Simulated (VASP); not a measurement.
# HfZn2 (Fd-3m) in VASP: single point with r2SCAN

Aim: the single point of HfZn2 with r2SCAN.

Everything below comes from runs of VASP 6.6.1. Logs are shortened: lines on timing, memory, paths and dates and some standing lists are left out, and cuts for length are marked.

### Step 1. The cell of the first run

It takes space group Fd-3m (No. 227, cubic). The conventional cell has a = 7.353 Å, b = 7.353 Å, c = 7.353 Å, α = 90.00°, β = 90.00°, γ = 90.00°. Within 4.0 Å of Hf (site symmetry -43m) lie 12 Zn at 3.05 Å and 4 Hf at 3.18 Å. Zn (site symmetry -3m) has 6 Zn at 2.60 Å and 6 Hf at 3.05 Å within 3.4 Å.

### Step 2. Single point, r2SCAN

Contents of POSCAR:

```
HfZn2
1.0
    0.0000000000      3.6766900000      3.6766900000
    3.6766900000      0.0000000000      3.6766900000
    3.6766900000      3.6766900000      0.0000000000
Hf Zn
2 4
Direct
    0.0000000000      0.0000000000      0.0000000000
    0.2500000000      0.2500000000      0.2500000000
    0.6250000000      0.6250000000      0.6250000000
    0.1250000000      0.6250000000      0.6250000000
    0.6250000000      0.6250000000      0.1250000000
    0.6250000000      0.1250000000      0.6250000000
```

Contents of INCAR.step1:

```
PREC     = Accurate       # precision mode
ENCUT    = 520            # plane-wave cutoff, eV
ISMEAR   = 1              # smearing method
SIGMA    = 0.0165         # smearing width, eV
LREAL    = F              # projectors in reciprocal space
LASPH    = T              # aspherical terms in the spheres
NELM     = 60             # most SCF steps
NBANDS   = 43             # bands
GGA      = PE             # functional
ALGO     = Normal         # electronic algorithm
EDIFF    = 1E-4           # SCF threshold, eV
LWAVE    = T              # write WAVECAR
LCHARG   = F              # write CHGCAR
```

Contents of INCAR.step2:

```
PREC     = Accurate       # precision mode
ENCUT    = 520            # plane-wave cutoff, eV
EDIFF    = 1E-7           # SCF threshold, eV
ISMEAR   = 1              # smearing method
SIGMA    = 0.0165         # smearing width, eV
LREAL    = F              # projectors in reciprocal space
LASPH    = T              # aspherical terms in the spheres
NELM     = 60             # most SCF steps
ALGO     = Normal         # electronic algorithm
ISIF     = 2              # what is computed and relaxed
LWAVE    = F              # write WAVECAR
LCHARG   = F              # write CHGCAR
METAGGA  = R2SCAN         # meta-GGA
LMIXTAU  = T            
NBANDS   = 43             # bands
ISTART   = 1
```

Contents of KPOINTS:

```
Automatic mesh
0
Gamma
  6 6 6
```

Potentials or basis: VASP PAW PBE potentials, release 64 (Hf_pv, Zn).

The run is started by

```sh
cat potpaw_PBE.64/Hf_pv/POTCAR potpaw_PBE.64/Zn/POTCAR > POTCAR
cp INCAR.step1 INCAR
mpirun -np 1 vasp_std > vasp.out
cp INCAR.step2 INCAR
mpirun -np 1 vasp_std > vasp.out
```

OUTCAR:

```text
PREC = Accurate
   ENCUT = 520
   EDIFF = 1E-7
   ISMEAR = 1
   LREAL = F
   LASPH = T
   NELM = 60
   ISIF = 2
   METAGGA = R2SCAN
   ISTART = 1

 ion  position               nearest neighbor table
   1  0.000  0.000  0.000-   3 3.05   3 3.05   4 3.05   5 3.05   6 3.05   5 3.05   3 3.05   4 3.05
                             6 3.05   6 3.05   5 3.05   4 3.05   2 3.18   2 3.18   2 3.18   2 3.18
   2  0.250  0.250  0.250-   4 3.05   5 3.05   6 3.05   3 3.05   3 3.05   6 3.05   3 3.05   4 3.05
                             5 3.05   4 3.05   5 3.05   6 3.05   1 3.18   1 3.18   1 3.18   1 3.18
   3  0.625  0.625  0.625-   4 2.60   5 2.60   6 2.60   5 2.60   6 2.60   4 2.60   1 3.05   2 3.05
                             1 3.05   2 3.05   1 3.05   2 3.05
   4  0.125  0.625  0.625-   3 2.60   5 2.60   6 2.60   3 2.60   5 2.60   6 2.60   1 3.05   2 3.05
                             2 3.05   1 3.05   2 3.05   1 3.05
   5  0.625  0.625  0.125-   3 2.60   3 2.60   4 2.60   6 2.60   6 2.60   4 2.60   1 3.05   2 3.05
                             1 3.05   2 3.05   1 3.05   2 3.05
   6  0.625  0.125  0.625-   3 2.60   5 2.60   3 2.60   4 2.60   5 2.60   4 2.60   1 3.05   2 3.05
                             1 3.05   2 3.05   1 3.05   2 3.05

  LATTYP: Found a face centered cubic cell.
 ALAT       =     7.3533800000

  Lattice vectors:

 A1 = (   0.0000000000,   3.6766900000,   3.6766900000)
 A2 = (   3.6766900000,   0.0000000000,   3.6766900000)
 A3 = (   3.6766900000,   3.6766900000,   0.0000000000)

Analysis of symmetry for initial positions (statically):
=====================================================================
 Subroutine PRICEL returns:
 Original cell was already a primitive cell.

 Routine SETGRP: Setting up the symmetry group for a
 face centered cubic supercell.

 Subroutine GETGRP returns: Found 48 space group operations
 (whereof 24 operations were pure point group operations)
 out of a pool of 48 trial point group operations.

The static configuration has the point symmetry T_d .
 The point group associated with its full space group is O_h .

Analysis of symmetry for dynamics (positions and initial velocities):
=====================================================================
 Subroutine PRICEL returns:
 Original cell was already a primitive cell.

 Routine SETGRP: Setting up the symmetry group for a
 face centered cubic supercell.

 Subroutine GETGRP returns: Found 48 space group operations
 (whereof 24 operations were pure point group operations)
 out of a pool of 48 trial point group operations.

The dynamic configuration has the point symmetry T_d .
 The point group associated with its full space group is O_h .

 Subroutine INISYM returns: Found 48 space group operations
 (whereof 24 operations are pure point group operations),
 and found     1 'primitive' translations

----------------------------------------------------------------------------------------

                                     Primitive cell

  volume of cell :      99.4034

  direct lattice vectors                    reciprocal lattice vectors
     0.000000000  3.676690000  3.676690000    -0.135991884  0.135991884  0.135991884
     3.676690000  0.000000000  3.676690000     0.135991884 -0.135991884  0.135991884
     3.676690000  3.676690000  0.000000000     0.135991884  0.135991884 -0.135991884

  length of vectors
     5.199624863  5.199624863  5.199624863     0.235544853  0.235544853  0.235544853

  position of ions in fractional coordinates (direct lattice)
     0.000000000  0.000000000  0.000000000
     0.250000000  0.250000000  0.250000000
     0.625000000  0.625000000  0.625000000
     0.125000000  0.625000000  0.625000000
     0.625000000  0.625000000  0.125000000
     0.625000000  0.125000000  0.625000000

  ion indices of the primitive-cell ions
   primitive index   ion index
                 1           1
                 2           2
                 3           3
                 4           4
                 5           5
                 6           6

----------------------------------------------------------------------------------------

 KPOINTS: Automatic mesh

Automatic generation of k-mesh.
 Grid dimensions read from file:
 generate k-points for:    6    6    6

 Generating k-lattice:

  Cartesian coordinates                     Fractional coordinates (reciprocal lattice)
    -0.022665314  0.022665314  0.022665314     0.166666667  0.000000000  0.000000000
     0.022665314 -0.022665314  0.022665314     0.000000000  0.166666667  0.000000000
     0.022665314  0.022665314 -0.022665314     0.000000000  0.000000000  0.166666667

  Length of vectors
     0.039257475  0.039257475  0.039257475

  Shift w.r.t. Gamma in fractional coordinates (k-lattice)
     0.000000000  0.000000000  0.000000000

 Subroutine IBZKPT returns following result:
 ===========================================

 Found     16 irreducible k-points:

 Following reciprocal coordinates:
            Coordinates               Weight
  0.000000  0.000000  0.000000      1.000000
  0.166667  0.000000  0.000000      8.000000
  0.333333  0.000000  0.000000      8.000000
  0.500000  0.000000  0.000000      4.000000
  0.166667  0.166667  0.000000      6.000000
  0.333333  0.166667  0.000000     24.000000
[... 8 lines left out ...]
 -0.333333  0.333333  0.166667     24.000000
 -0.333333  0.500000  0.166667     12.000000
   k-points           NKPTS =     16   k-points in BZ     NKDIM =     16   number of bands    NBANDS=     43
   number of dos      NEDOS =    301   number of ions     NIONS =      6
   total plane-waves  NPLWV =  64000
   dimension x,y,z NGX =    40 NGY =   40 NGZ =   40
   dimension x,y,z NGXF=    80 NGYF=   80 NGZF=   80
   ions per type =               2   4
   NGX,Y,Z   is equivalent  to a cutoff of  12.79, 12.79, 12.79 a.u.
   NGXF,Y,Z  is equivalent  to a cutoff of  25.58, 25.58, 25.58 a.u.
 SYSTEM =  unknown system
   PREC   = accura    normal or accurate (medium, high low for compatibility)
   ISTART =      1    job   : 0-new  1-cont  2-samecut
   ICHARG =      0    charge: 1-file 2-atom 10-const
   ISPIN  =      1    spin polarized calculation?
   LNONCOLLINEAR =      F non collinear calculations
   LSORBIT =      F    spin-orbit coupling
   LASPH  =      T    aspherical Exc in radial PAW
   ENCUT  =  520.0 eV  38.22 Ry    6.18 a.u.   9.67  9.67  9.67*2*pi/ulx,y,z
   NELM   =     60;   NELMIN=  2; NELMDL=  0     # of ELM steps
   EDIFF  = 0.1E-06   stopping-criterion for ELM
   LREAL  =      F    real-space projection
   EDIFFG = 0.1E-05   stopping-criterion for IOM
   NSW    =      0    number of steps for IOM
   IBRION =     -1    ionic relax: 0-MD 1-quasi-New 2-CG
   NFREE  =      0    steps in history (QN), initial steepest desc. (CG)
   ISIF   =      2    stress and relaxation
   ISYM   =      2    0-nonsym 1-usesym 2-fastsym
   POTIM  = 0.5000    time-step for ionic-motion
   TEBEG  =    0.0;   TEEND  =   0.0 temperature during run
   PSTRESS=    0.0 pullay stress
   NELECT =      68.0000    total number of electrons
   NUPDOWN=      -1.0000    fix difference up-down
   EMIN   =  10.00;   EMAX   =-10.00  energy-range for DOS
   EFERMI =   0.00;   METHOD = LEGACY
   ISMEAR =     1;   SIGMA  =   0.02  broadening in eV -4-tet -1-fermi 0-gaus
   EFERMI_NEDOS =   21; number of points for ismear=-14 and -15
   IALGO  =     38    algorithm
   IMIX   =      4    mixing-type and parameters
     AMIX     =   0.40;   BMIX     =  1.00
     AMIX_MAG =   1.60;   BMIX_MAG =  1.00
  volume/ion in A,a.u.               =      16.57       111.80
  Fermi-wavevector in a.u.,A,eV,Ry     =   1.442483  2.725898 28.310432  2.080758
  Thomas-Fermi vector in A             =   2.560998
   LORBIT       =      0    0 simple, 1 ext, 2 COOP (PROOUT), +10 PAW based schemes
   METAGGA = R2SCAN    functional components
   LHFCALC =     F    Hartree Fock is set to
   AEXX    =    0.0000 exact exchange contribution
   IVDW    =     0    specifies the selected vdW correction
   LEPSILON=     F    determine dielectric tensor
   LRPA    =     F    only Hartree local field effects (RPA)
 non-spin polarized calculation
 Methfessel and Paxton  Order N= 1 SIGMA  =   0.02
  energy-cutoff  :      520.00
  volume of cell :       99.40
 maximum number of plane-waves:      2698
 NGX is ok and might be reduce to    40
   NGX = 19   NGY = 19   NGZ = 19

 number of electron      67.9999976 magnetization

 Free energy of the ion-electron system (eV)
  ---------------------------------------------------
  ext. energy  EPLUGINS =         0.00000000
  ---------------------------------------------------
  free energy    TOTEN  =      -127.39351848 eV

  energy without entropy =     -127.39327180  energy(sigma->0) =     -127.39343625

 E-fermi :   3.7543     XC(G=0): -12.8300

 val. band max:        3.6915192495   @ k =   0.5000   0.1667   0.0000
 cond. band min:       3.7629848846   @ k =   0.5000   0.3333   0.0000
 fundamental gap:      0.0714656351
 Fermi energy:         3.7543311908

 k-point     1 :       0.0000    0.0000    0.0000
  band No.  band energies     occupation
      1     -28.1490      2.00000
      2     -28.1490      2.00000
      3     -28.1490      2.00000
      4     -27.9355      2.00000
      5     -27.9355      2.00000
      6     -27.9355      2.00000
[... 35 lines left out ...]
     42       8.1374      0.00000
     43      10.4840      0.00000

 k-point     2 :       0.1667    0.0000    0.0000
  band No.  band energies     occupation
      1     -28.1551      2.00000
      2     -28.1551      2.00000
      3     -28.1477      2.00000
      4     -27.9384      2.00000
      5     -27.9294      2.00000
      6     -27.9294      2.00000
[... 35 lines left out ...]
     42       7.9908      0.00000
     43       9.2314      0.00000

 k-point     3 :       0.3333    0.0000    0.0000
  band No.  band energies     occupation
      1     -28.1664      2.00000
      2     -28.1664      2.00000
      3     -28.1463      2.00000
      4     -27.9430      2.00000
      5     -27.9181      2.00000
      6     -27.9181      2.00000
[... 551 lines left out ...]
      6     -27.8891      2.00000
[... 35 lines left out ...]
     42       9.1915      0.00000
     43       9.5246      0.00000

 k-point    16 :      -0.3333    0.5000    0.1667
  band No.  band energies     occupation
      1     -28.1960      2.00000
      2     -28.1960      2.00000
      3     -28.0449      2.00000
      4     -28.0449      2.00000
      5     -27.8898      2.00000
      6     -27.8898      2.00000
[... 35 lines left out ...]
     42       8.9764      0.00000
     43      10.0132      0.00000

------------------------ aborting loop because EDIFF is reached ----------------------------------------

  FORCE on cell =-STRESS in cart. coord.  units (eV):
  Direction    XX          YY          ZZ          XY          YZ          ZX
  --------------------------------------------------------------------------------------
  -------------------------------------------------------------------------------------
  Total       -2.1105140     -2.1105140     -2.1105140      0.0000000      0.0000000      0.0000000
  in kB      -34.0171391    -34.0171391    -34.0171391      0.0000000      0.0000000      0.0000000
  external PRESSURE =     -34.0171391 kB  Pullay stress =       0.0000000 kB

 VOLUME and BASIS-vectors are now :
 -----------------------------------------------------------------------------
  energy-cutoff  :      520.00
  volume of cell :       99.40
      direct lattice vectors                 reciprocal lattice vectors
     0.000000000  3.676690000  3.676690000    -0.135991884  0.135991884  0.135991884
     3.676690000  0.000000000  3.676690000     0.135991884 -0.135991884  0.135991884
     3.676690000  3.676690000  0.000000000     0.135991884  0.135991884 -0.135991884

 POSITION                                       TOTAL-FORCE (eV/Angst)
 -----------------------------------------------------------------------------------
      0.00000      0.00000      0.00000         0.000000      0.000000      0.000000
      1.83834      1.83834      1.83834        -0.000000     -0.000000     -0.000000
      4.59586      4.59586      4.59586        -0.000000     -0.000000      0.000000
      4.59586      2.75752      2.75752        -0.000000     -0.000000      0.000000
      2.75752      2.75752      4.59586        -0.000000     -0.000000      0.000000
      2.75752      4.59586      2.75752        -0.000000     -0.000000      0.000000
 -----------------------------------------------------------------------------------
    total drift:                                0.000000      0.000000      0.000000

  FREE ENERGIE OF THE ION-ELECTRON SYSTEM (eV)
  ---------------------------------------------------
  free  energy   TOTEN  =      -127.3935184778 eV

  energy  without entropy=     -127.3932718028  energy(sigma->0) =     -127.39343625
```

Run time: 2.7 min. Hardware: 1 thread of Intel Xeon 6975P-C (Granite Rapids), shared host; peak memory 0.28 GiB.

What came out:

| Quantity | Value |
| --- | --- |
| Free energy | -127.3935 eV |
| Pressure | -3.4 GPa |
| Band gap on the k mesh | zero (bands 34 and 35 overlap by 1.61 eV) |

Caveat: the cell stands under tension; the PAW data sets were made with another functional, which shifts forces and pressure a little; spin-orbit coupling is left out, which moves the levels of the heavy elements.

The gap in the log of VASP goes by the Fermi energy; the results here count the filled bands.